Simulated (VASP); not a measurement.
# CdAu (Pm-3m) in VASP: further runs, part 2 of 2

VASP 6.6.1. The steps go on from the part before.

**4. Single point, PBEsol**

This run uses another cell than the first one, of 17.56 Å³/atom.

Input file INCAR:

```
PREC = Accurate
ENCUT = 520
EDIFF = 1E-6
ISMEAR = -1
SIGMA = 0.05
LREAL = F
LASPH = T
NELM = 100
ALGO = Normal
ISIF = 2
LWAVE = F
LCHARG = F
GGA = PS
NBANDS = 18
```

Input file KPOINTS:

```
regular mesh
0
Gamma
  10 10 10
```

Input file POSCAR:

```
CdAu
1.0
    3.2749318933      0.0000000000      0.0000000000
    0.0000000000      3.2749318933      0.0000000000
    0.0000000000      0.0000000000      3.2749318933
Cd Au
1 1
Direct
    0.5000000000      0.5000000000      0.5000000000
    0.0000000000      0.0000000000      0.0000000000
```

Potentials or basis: VASP PAW PBE potentials, release 64 (Cd, Au).

Command:

```
> cat potpaw_PBE.64/Cd/POTCAR potpaw_PBE.64/Au/POTCAR > POTCAR
> mpirun -np 1 vasp_std > vasp.out
```

OUTCAR:

```text
PREC = Accurate
   ENCUT = 520
   EDIFF = 1E-6
   ISMEAR = -1
   LREAL = F
   LASPH = T
   NELM = 100
   ISIF = 2
   GGA = PS

 ion  position               nearest neighbor table
   1  0.500  0.500  0.500-   2 2.84   2 2.84   2 2.84   2 2.84   2 2.84   2 2.84   2 2.84   2 2.84

   2  0.000  0.000  0.000-   1 2.84   1 2.84   1 2.84   1 2.84   1 2.84   1 2.84   1 2.84   1 2.84

  LATTYP: Found a simple cubic cell.
 ALAT       =     3.2749318933

  Lattice vectors:

 A1 = (   3.2749318933,   0.0000000000,   0.0000000000)
 A2 = (   0.0000000000,   3.2749318933,   0.0000000000)
 A3 = (   0.0000000000,   0.0000000000,   3.2749318933)

Analysis of symmetry for initial positions (statically):
=====================================================================
 Subroutine PRICEL returns:
 Original cell was already a primitive cell.

 Routine SETGRP: Setting up the symmetry group for a
 simple cubic supercell.

 Subroutine GETGRP returns: Found 48 space group operations
 (whereof 48 operations were pure point group operations)
 out of a pool of 48 trial point group operations.

The static configuration has the point symmetry O_h .
[... 157 lines left out ...]

  energy without entropy =       -5.43953202  energy(sigma->0) =       -5.44166331

 E-fermi :   6.6836     XC(G=0): -12.5330

 val. band max:        6.6693021805   @ k =   0.3000   0.1000   0.1000
 cond. band min:       6.7933514410   @ k =   0.4000   0.3000   0.2000
 fundamental gap:      0.1240492605
 Fermi energy:         6.6835527586

 k-point     1 :       0.0000    0.0000    0.0000
  band No.  band energies     occupation
      1      -3.4898      2.00000
      2      -2.9762      2.00000
      3      -2.9762      2.00000
      4      -2.1170      2.00000
      5      -2.1170      2.00000
      6      -2.1170      2.00000
[... 481 lines left out ...]
      5      -2.0915      2.00000
      6      -1.4395      2.00000
[... 10 lines left out ...]
     17      19.3908      0.00000
     18      20.9499      0.00000

 [... further k-points ...]

------------------------ aborting loop because EDIFF is reached ----------------------------------------

  FORCE on cell =-STRESS in cart. coord.  units (eV):
  Direction    XX          YY          ZZ          XY          YZ          ZX
  --------------------------------------------------------------------------------------
  -------------------------------------------------------------------------------------
  Total        1.2369498      1.2369498      1.2369498     -0.0000000      0.0000000     -0.0000000
  in kB       56.4229544     56.4229544     56.4229544     -0.0000000      0.0000000     -0.0000000
  external PRESSURE =      56.4229544 kB  Pullay stress =       0.0000000 kB

 VOLUME and BASIS-vectors are now :
 -----------------------------------------------------------------------------
  energy-cutoff  :      520.00
  volume of cell :       35.12
      direct lattice vectors                 reciprocal lattice vectors
     3.274931893  0.000000000  0.000000000     0.305349861  0.000000000  0.000000000
     0.000000000  3.274931893  0.000000000     0.000000000  0.305349861  0.000000000
     0.000000000  0.000000000  3.274931893     0.000000000  0.000000000  0.305349861

 POSITION                                       TOTAL-FORCE (eV/Angst)
 -----------------------------------------------------------------------------------
      1.63747      1.63747      1.63747         0.000000      0.000000      0.000000
      0.00000      0.00000      0.00000         0.000000      0.000000      0.000000
 -----------------------------------------------------------------------------------
    total drift:                                0.000000      0.000000     -0.000000

  FREE ENERGIE OF THE ION-ELECTRON SYSTEM (eV)
  ---------------------------------------------------
  free  energy   TOTEN  =        -5.4437945945 eV

  energy  without entropy=       -5.4395320213  energy(sigma->0) =       -5.44166331
```

stdout:

```text
POSCAR found type information on POSCAR CdAu
 POSCAR found :  2 types and       2 ions
 scaLAPACK will be used
 -----------------------------------------------------------------------------
|                                                                             |
|                                                                             |
|     You enforced a specific xc type in the INCAR file but a different       |
|     I HOPE YOU KNOW WHAT YOU ARE DOING!                                     |
|                                                                             |
 -----------------------------------------------------------------------------

 LDA part: xc-table for (Slater+PW92), standard interpolation
 POSCAR, INCAR and KPOINTS ok, starting setup
 FFT: planning ... GRIDC
 FFT: planning ... GRID_SOFT
 FFT: planning ... GRID
 WAVECAR not read
 entering main loop
```

Run time: 7.5 s. Hardware: 1 thread of Intel Xeon 6975P-C (Granite Rapids), shared host; peak memory 0.16 GiB.

What came out:

- Free energy: -5.4438 eV
- Pressure: 5.6 GPa
- Band gap on the k mesh: zero (an odd number of electrons rules out a gap without spin polarisation)

Caveat: the cell stands under pressure; the PAW data sets were made with another functional, which shifts forces and pressure a little; spin-orbit coupling is left out, which moves the levels of the heavy elements.

**5. Overview**

```csv
cell,gap on the mesh (eV),pressure (GPa)
"a = 3.186 Å, 2 atoms",none,21.0
"a = 3.241 Å, 2 atoms",none,10.8
"a = 3.275 Å, 2 atoms",none,5.6
```

Alike in all rows: task single point; level PBEsol; potentials or basis VASP PAW PBE potentials, release 64 (Cd, Au); no spin polarisation; k mesh 10 × 10 × 10; cutoff (eV) 520; smearing fermi-dirac 0.05 eV.

Caveats: the cell stands under pressure; the PAW data sets were made with another functional, which shifts forces and pressure a little; spin-orbit coupling is left out, which moves the levels of the heavy elements.

Total energies depend on the potentials used, so only differences within one code and one set of settings carry meaning.

The gap in the log of VASP goes by the Fermi energy; the results here count the filled bands.